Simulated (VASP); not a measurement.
# Lattice of SnPt, functional by functional

How much does the relaxed cell of SnPt depend on the functional? The starting structure is a measured crystal structure from the Crystallography Open Database. The first relaxation on each setting starts from this cell expanded by 3 % in volume.

Method: Kohn-Sham DFT with plane waves and PAW; PBEsol, LDA, PBE, PBEsol + D3(BJ), r2SCAN and r2SCAN + rVV10, in VASP 6.6.1.

## Step 1: The structure

It takes space group P6_3/mmc (No. 194, hexagonal). Conventional cell: a = 4.101 Å, b = 4.101 Å, c = 5.441 Å, α = 90.00°, β = 90.00°, γ = 120.00°. Nearest to Pt lie 2 Pt at 2.72 Å and 6 Sn at 2.73 Å. Nearest to Sn lie 6 Pt at 2.73 Å. Farther neighbours are not listed.

## Step 2: Relaxation with PBEsol

PBEsol restores the gradient expansion of exchange and is tuned for the cells of solids. This run starts from the cell of an earlier relaxation, which isn't shown; the restart sets up the plane waves anew.

INCAR reads:

```
SYSTEM = SnPt
PREC = Accurate
ENCUT = 450
EDIFF = 1E-06
NELM = 100
ISMEAR = 1
SIGMA = 0.15
LREAL = .FALSE.
ALGO = Normal
GGA = PS
NBANDS = 30
LASPH = .TRUE.
LORBIT = 11
LWAVE = .FALSE.
LCHARG = .FALSE.
KPAR = 8
IBRION = 2
NSW = 50
ISIF = 3
EDIFFG = -0.006
```

POSCAR reads:

```
SnPt
1.0
    4.1247157104      0.0000000000      0.0000000000
   -2.0623578552      3.5721085887      0.0000000000
    0.0000000000      0.0000000000      5.4370819290
Pt Sn
2 2
Direct
    0.0000000000      0.0000000000      0.5000000000
    0.0000000000      0.0000000000      0.0000000000
    0.6666666667      0.3333333333      0.7500000000
    0.3333333333      0.6666666667      0.2500000000
```

KPOINTS reads:

```
Automatic mesh
0
Gamma
12 12 8
0 0 0
```

PAW data sets: Pt and Sn_d (PBE family, release 64).

Command:

```sh
> mpirun -np 8 vasp_std
```

The log of the run:

```text
[banner, memory and clock lines left out]
running    8 mpi-ranks, on    1 nodes
 distrk:  each k-point on    1 cores,    8 groups
 distr:  one band on    1 cores,    1 groups

 POSCAR found type information on POSCAR PtSn
 POSCAR found :  2 types and       4 ions
|                                                                             |
|           W    W    AA    RRRRR   N    N  II  N    N   GGGG   !!!           |
|           W    W   A  A   R    R  NN   N  II  NN   N  G    G  !!!           |
|           W    W  A    A  R    R  N N  N  II  N N  N  G       !!!           |
|           W WW W  AAAAAA  RRRRR   N  N N  II  N  N N  G  GGG   !            |
|           WW  WW  A    A  R   R   N   NN  II  N   NN  G    G                |
|           W    W  A    A  R    R  N    N  II  N    N   GGGG   !!!           |
|                                                                             |
|     For optimal performance we recommend to set                             |
|       NCORE = 2 up to number-of-cores-per-socket                            |
|     NCORE specifies how many cores store one orbital (NPAR=cpu/NCORE).      |
|     This setting can greatly improve the performance of VASP for DFT.       |
|     The default, NCORE=1 might be grossly inefficient on modern             |
|     multi-core architectures or massively parallel machines. Do your        |
|     Unfortunately you need to use the default for GW and RPA                |
|     calculations (for HF NCORE is supported but not extensively tested      |
|     yet).                                                                   |
|                                                                             |

|                                                                             |
|               ----> ADVICE to this user running VASP <----                  |
|                                                                             |
|     You enforced a specific xc type in the INCAR file but a different       |
|     [... a line on the potential file left out ...]
|     I HOPE YOU KNOW WHAT YOU ARE DOING!                                     |
|                                                                             |

 LDA part: xc-table for (Slater+PW92), standard interpolation
 POSCAR, INCAR and KPOINTS ok, starting setup
 FFT: planning ... GRIDC
 FFT: planning ... GRID_SOFT
 FFT: planning ... GRID
 WAVECAR not read
 entering main loop
       N       E                     dE             d eps       ncg     rms          rms(c)
DAV:   1     0.462020762880E+03    0.46202E+03   -0.21367E+04  6032   0.218E+03
DAV:   2     0.328014478103E+02   -0.42922E+03   -0.41052E+03  5832   0.569E+02
DAV:   3    -0.233918662712E+02   -0.56193E+02   -0.53410E+02  6548   0.169E+02
DAV:   4    -0.255574537725E+02   -0.21656E+01   -0.21522E+01  6466   0.360E+01
DAV:   5    -0.256269028027E+02   -0.69449E-01   -0.69431E-01  7580   0.659E+00    0.125E+01
DAV:   6    -0.249383250378E+02    0.68858E+00   -0.24881E+00  6234   0.106E+01    0.542E+00
DAV:   7    -0.248238858108E+02    0.11444E+00   -0.20881E-01  7334   0.495E+00    0.297E+00
DAV:   8    -0.247929505846E+02    0.30935E-01   -0.70312E-02  7004   0.211E+00    0.324E-01
DAV:   9    -0.247919802833E+02    0.97030E-03   -0.49200E-03  7148   0.823E-01    0.159E-01
DAV:  10    -0.247918816022E+02    0.98681E-04   -0.93291E-04  7214   0.334E-01    0.423E-02
DAV:  11    -0.247918789667E+02    0.26356E-05   -0.43020E-05  6378   0.615E-02    0.180E-02
DAV:  12    -0.247918795992E+02   -0.63257E-06   -0.61036E-06  6512   0.258E-02
   1 F= -.24791880E+02 E0= -.24791913E+02  d E =-.247919E+02
 curvature:   0.00 expect dE= 0.000E+00 dE for cont linesearch  0.000E+00
 trial: gam= 0.00000 g(F)=  0.127E-46 g(S)=  0.370E-06 ort = 0.000E+00 (trialstep = 0.100E+01)
 search vector abs. value=  0.370E-06
 reached required accuracy - stopping structural energy minimisation
```

The job ended after 18 s (8 MPI ranks of AMD EPYC 7R43, shared host; peak memory 2.2 GiB).

Lines that name or quote the potential files are left out of all logs, and their timing lines are given in words.

From OUTCAR (step 2):

```text
ion  position               nearest neighbor table
   1  0.000  0.000  0.500-   2 2.72   2 2.72   4 2.74   3 2.74   3 2.74   4 2.74   3 2.74   4 2.74

  LATTYP: Found a hexagonal cell.
 ALAT       =     4.1247157104
 C/A-ratio  =     1.3181713143

 Subroutine GETGRP returns: Found 24 space group operations
 (whereof 12 operations were pure point group operations)

The static configuration has the point symmetry D_3d.
 The point group associated with its full space group is D_6h.

 Found     95 irreducible k-points:

   k-points           NKPTS =     95   k-points in BZ     NKDIM =     95   number of bands    NBANDS=     30

   dimension x,y,z NGX =    30 NGY =   30 NGZ =   40
   dimension x,y,z NGXF=    60 NGYF=   60 NGZF=   80

   ENCUT  =  450.0 eV  33.07 Ry    5.75 a.u.   7.13  7.13  9.40*2*pi/ulx,y,z

   NELECT =      48.0000    total number of electrons

 k-points in reciprocal lattice and weights: Automatic mesh
   0.00000000  0.00000000  0.00000000       0.001
   0.08333333  0.00000000  0.00000000       0.005
   0.16666667 -0.00000000  0.00000000       0.005
   0.25000000 -0.00000000  0.00000000       0.005
   0.33333333  0.00000000  0.00000000       0.005
   0.41666667 -0.00000000  0.00000000       0.005
   0.50000000 -0.00000000  0.00000000       0.003
   0.08333333  0.08333333  0.00000000       0.005
   0.16666667  0.08333333  0.00000000       0.010
[...]
0.33333333  0.25000000  0.50000000       0.010
   0.33333333  0.33333333  0.50000000       0.002

 average (electrostatic) potential at core
       1 -64.4219       2 -64.4219       3 -97.1441       4 -97.1441

 E-fermi :   9.6490

 k-point     1 :       0.0000    0.0000    0.0000
  band No.  band energies     occupation
    ...
     18       5.4948      2.00000
     19       6.4434      2.00000
     20       6.4434      2.00000
     21       7.7592      2.00000
     22       7.7592      2.00000
     23      10.9288     -0.00000
     24      11.3875     -0.00000
     25      11.3875     -0.00000
     26      13.3748      0.00000
     27      14.4467      0.00000
    ...

 k-point     2 :       0.0833    0.0000    0.0000
  band No.  band energies     occupation
    ...
     18       5.4945      2.00000
     19       6.3822      2.00000
     20       6.4682      2.00000
     21       7.7470      2.00000
     22       7.7604      2.00000
     23      10.6711     -0.00000
     24      10.8818     -0.00000
     25      11.1536     -0.00000
     26      13.1478      0.00000
     27      14.4793      0.00000
    ...

 k-point     3 :       0.1667   -0.0000    0.0000
  band No.  band energies     occupation
    ...
     19       6.2281      2.00000
     20       6.5372      2.00000
     21       7.7160      2.00000
     22       7.7640      2.00000
     23       9.3225      2.00869
     24      10.5587     -0.00000
     25      10.7203     -0.00000
     26      12.7272      0.00000
     27      14.3422      0.00000
     28      14.9604      0.00000
    ...

  Total       -0.0037836     -0.0037836      0.0014275      0.0000000      0.0000000     -0.0000000
  in kB       -0.0756722     -0.0756722      0.0285496      0.0000000      0.0000000     -0.0000000
  external PRESSURE =      -0.0409316 kB  Pullay stress =       0.0000000 kB

  energy-cutoff  :      450.00
  volume of cell :       80.11
      direct lattice vectors                 reciprocal lattice vectors
     4.124715710  0.000000000  0.000000000     0.242440951  0.139973348  0.000000000
    -2.062357855  3.572108589  0.000000000     0.000000000  0.279946697  0.000000000
     0.000000000  0.000000000  5.437081929     0.000000000  0.000000000  0.183922187

 POSITION                                       TOTAL-FORCE (eV/Angst)
 -----------------------------------------------------------------------------------
      0.00000      0.00000      2.71854         0.000000      0.000000      0.000000
      0.00000      0.00000      0.00000         0.000000      0.000000      0.000000
      2.06236      1.19070      4.07781        -0.000000      0.000000     -0.000000
     -0.00000      2.38141      1.35927         0.000000     -0.000000      0.000000
 -----------------------------------------------------------------------------------
    total drift:                               -0.000000      0.000000     -0.000000

  FREE ENERGIE OF THE ION-ELECTRON SYSTEM (eV)
  ---------------------------------------------------
  free  energy   TOTEN  =       -24.7918795992 eV

  energy  without entropy=      -24.7919810271  energy(sigma->0) =      -24.79191341

 reached required accuracy - stopping structural energy minimisation

 total charge
# of ion       s       p       d       tot
------------------------------------------
    1        0.691   0.585   8.176   9.452
    2        0.691   0.585   8.176   9.452
    3        1.119   1.122  10.063  12.304
    4        1.119   1.122  10.063  12.304
--------------------------------------------------
tot          3.620   3.415  36.478  43.513

[... 3 further parts left out ...]
```

CONTCAR:

```
SnPt
   1.00000000000000
     4.1247157104000003    0.0000000000000000    0.0000000000000000
    -2.0623578552000001    3.5721085886999999    0.0000000000000000
     0.0000000000000000    0.0000000000000000    5.4370819289999996
  Pt              Sn
     2     2
Direct
     0.0000000000000000    0.0000000000000000    0.5000000000000000
     0.0000000000000000    0.0000000000000000    0.0000000000000000
     0.6666666667000030    0.3333333332999970    0.7500000000000000
     0.3333333332999970    0.6666666667000030    0.2500000000000000
```

The PAW data sets were made with PBE, which is usual practice but a small mismatch for other functionals. The run keeps the 24 symmetry operations of its start, so it cannot find a distortion of lower symmetry.

With PBEsol the relaxed cell holds 20.027 Å³ an atom, +1.08 % against the measured cell, with a = 4.125 Å and c = 5.437 Å.

## Step 3: Relaxation with LDA

LDA, the lowest rung, knows the local density alone. This run starts from the cell of an earlier relaxation, which isn't shown; the restart sets up the plane waves anew.

INCAR, as its differences from that of step 2:

```diff
@@ -9,3 +9,3 @@
 ALGO = Normal
-GGA = PS
+GGA = CA
 NBANDS = 30
```

POSCAR reads:

```
SnPt
1.0
    4.0961132411      0.0000000000      0.0000000000
   -2.0480566205      3.5473381236      0.0000000000
    0.0000000000      0.0000000000      5.4113945518
Pt Sn
2 2
Direct
    0.0000000000      0.0000000000      0.5000000000
    0.0000000000      0.0000000000      0.0000000000
    0.6666666667      0.3333333333      0.7500000000
    0.3333333333      0.6666666667      0.2500000000
```

KPOINTS is that of step 2.

PAW data sets: Pt and Sn_d (LDA family, release 64).

Command:

```sh
> mpirun -np 8 vasp_std
```

The log of the run:

```text
[banner, memory and clock lines left out]
running    8 mpi-ranks, on    1 nodes
[...]
[... a notice as in an earlier step ...]

 LDA part: xc-table for (Slater(with rela. corr.)+CA(PZ))
 , standard interpolation
 POSCAR, INCAR and KPOINTS ok, starting setup
[...]
entering main loop
       N       E                     dE             d eps       ncg     rms          rms(c)
DAV:   1     0.461953310404E+03    0.46195E+03   -0.21344E+04  6124   0.219E+03
DAV:   2     0.319128359688E+02   -0.43004E+03   -0.41067E+03  5854   0.576E+02
DAV:   3    -0.249041512754E+02   -0.56817E+02   -0.54073E+02  6440   0.170E+02
DAV:   4    -0.271200939441E+02   -0.22159E+01   -0.22053E+01  6570   0.368E+01
[...]
DAV:  11    -0.263729624846E+02    0.31915E-05   -0.41707E-05  6428   0.596E-02    0.156E-02
DAV:  12    -0.263729610947E+02    0.13899E-05   -0.53711E-06  6218   0.251E-02    0.239E-03
DAV:  13    -0.263729611488E+02   -0.54109E-07   -0.68194E-07  3240   0.567E-03
   1 F= -.26372961E+02 E0= -.26372972E+02  d E =-.263730E+02
[...]
reached required accuracy - stopping structural energy minimisation
```

Run time: 16 s. Hardware: 8 MPI ranks; peak memory 1.9 GiB; 2 min of CPU time.

From OUTCAR (step 3):

```text
  Total        0.0032691      0.0032691      0.0140848      0.0000000     -0.0000000     -0.0000000
  in kB        0.0666124      0.0666124      0.2869972      0.0000000     -0.0000000     -0.0000000
  external PRESSURE =       0.1400740 kB  Pullay stress =       0.0000000 kB

 POSITION                                       TOTAL-FORCE (eV/Angst)
 -----------------------------------------------------------------------------------
      0.00000      0.00000      2.70570        -0.000000     -0.000000      0.000000
      0.00000      0.00000      0.00000        -0.000000     -0.000000      0.000000
      2.04806      1.18245      4.05855         0.000000     -0.000000      0.000000
     -0.00000      2.36489      1.35285        -0.000000      0.000000     -0.000000
 -----------------------------------------------------------------------------------
    total drift:                                0.000000     -0.000000     -0.000000

  FREE ENERGIE OF THE ION-ELECTRON SYSTEM (eV)
  ---------------------------------------------------
  free  energy   TOTEN  =       -26.3729611488 eV

  energy  without entropy=      -26.3729940311  energy(sigma->0) =      -26.37297211

[... 2 parts as in an earlier step ...]

[... 2 further parts left out ...]
[key lines of the parts left out:]
E-fermi :   9.8952
```

With LDA the relaxed cell holds 19.657 Å³ an atom, -0.79 % against the measured cell, with a = 4.096 Å and c = 5.411 Å. That is -1.85 % from PBEsol.

## Step 4: Relaxation with PBE

PBE, the usual starting point, adds the gradient of the density. This run starts from the cell of an earlier relaxation, which isn't shown; the restart sets up the plane waves anew.

INCAR, as its differences from that of step 3:

```diff
@@ -9,3 +9,3 @@
 ALGO = Normal
-GGA = CA
+GGA = PE
 NBANDS = 30
```

POSCAR reads:

```
SnPt
1.0
    4.1847626470      0.0000000000      0.0000000000
   -2.0923813234      3.6241107612      0.0000000000
    0.0000000000      0.0000000000      5.5084277853
Pt Sn
2 2
Direct
    0.0000000000      0.0000000000      0.5000000000
    0.0000000000      0.0000000000      0.0000000000
    0.6666666667      0.3333333333      0.7500000000
    0.3333333333      0.6666666667      0.2500000000
```

KPOINTS is that of step 3.

Potentials, in the order of the species: Pt and Sn_d (PBE family, release 64).

Command:

```sh
> mpirun -np 8 vasp_std
```

The log of the run:

```text
[banner, memory and clock lines left out]
running    8 mpi-ranks, on    1 nodes
[...]
[... a notice as in an earlier step ...]

 LDA part: xc-table for (Slater+PW92), standard interpolation
 POSCAR, INCAR and KPOINTS ok, starting setup
[...]
entering main loop
       N       E                     dE             d eps       ncg     rms          rms(c)
DAV:   1     0.460286220290E+03    0.46029E+03   -0.21366E+04  5968   0.215E+03
DAV:   2     0.342643592094E+02   -0.42602E+03   -0.40692E+03  5902   0.565E+02
DAV:   3    -0.205697077708E+02   -0.54834E+02   -0.52115E+02  6456   0.168E+02
DAV:   4    -0.227219570282E+02   -0.21522E+01   -0.21362E+01  6512   0.358E+01
[...]
DAV:  11    -0.221567473299E+02   -0.75601E-05   -0.56875E-05  6302   0.727E-02    0.145E-02
DAV:  12    -0.221567499369E+02   -0.26070E-05   -0.81309E-06  6666   0.271E-02    0.414E-03
DAV:  13    -0.221567500482E+02   -0.11139E-06   -0.14346E-06  4614   0.686E-03
   1 F= -.22156750E+02 E0= -.22156740E+02  d E =-.221568E+02
[...]
reached required accuracy - stopping structural energy minimisation
```

Wall time 19 s (8 MPI ranks); peak memory 2.3 GiB; 2.5 min of CPU time.

From OUTCAR (step 4):

```text
  Total       -0.0048985     -0.0048985     -0.0235368     -0.0000000     -0.0000000      0.0000000
  in kB       -0.0939443     -0.0939443     -0.4513971     -0.0000000     -0.0000000      0.0000000
  external PRESSURE =      -0.2130953 kB  Pullay stress =       0.0000000 kB

 POSITION                                       TOTAL-FORCE (eV/Angst)
 -----------------------------------------------------------------------------------
      0.00000      0.00000      2.75421        -0.000000      0.000000     -0.000000
      0.00000      0.00000      0.00000        -0.000000      0.000000     -0.000000
      2.09238      1.20804      4.13132        -0.000000      0.000000      0.000000
     -0.00000      2.41607      1.37711         0.000000     -0.000000     -0.000000
 -----------------------------------------------------------------------------------
    total drift:                               -0.000000      0.000000     -0.000000

  FREE ENERGIE OF THE ION-ELECTRON SYSTEM (eV)
  ---------------------------------------------------
  free  energy   TOTEN  =       -22.1567500482 eV

  energy  without entropy=      -22.1567213973  energy(sigma->0) =      -22.15674050

[... 2 parts as in an earlier step ...]

[... 2 further parts left out ...]
[key lines of the parts left out:]
E-fermi :   9.2082
```

With PBE the relaxed cell holds 20.885 Å³ an atom, +5.41 % against the measured cell, with a = 4.185 Å and c = 5.508 Å. That is +4.28 % from PBEsol.

[end of part 1 of 2]

[Lines on the potential files, build, host, timing and source positions are cut from VASP's logs without a mark.]

[Logs are printed without paths, hosts, clocks, repeated set-up lines and the standing remarks that a program may print on its own settings, such as how far it seeks lower states.]

[Hosts, paths, dates, database ids (printed as entryN), source tags and the programs' standing remarks are cut or masked in the printed files.]
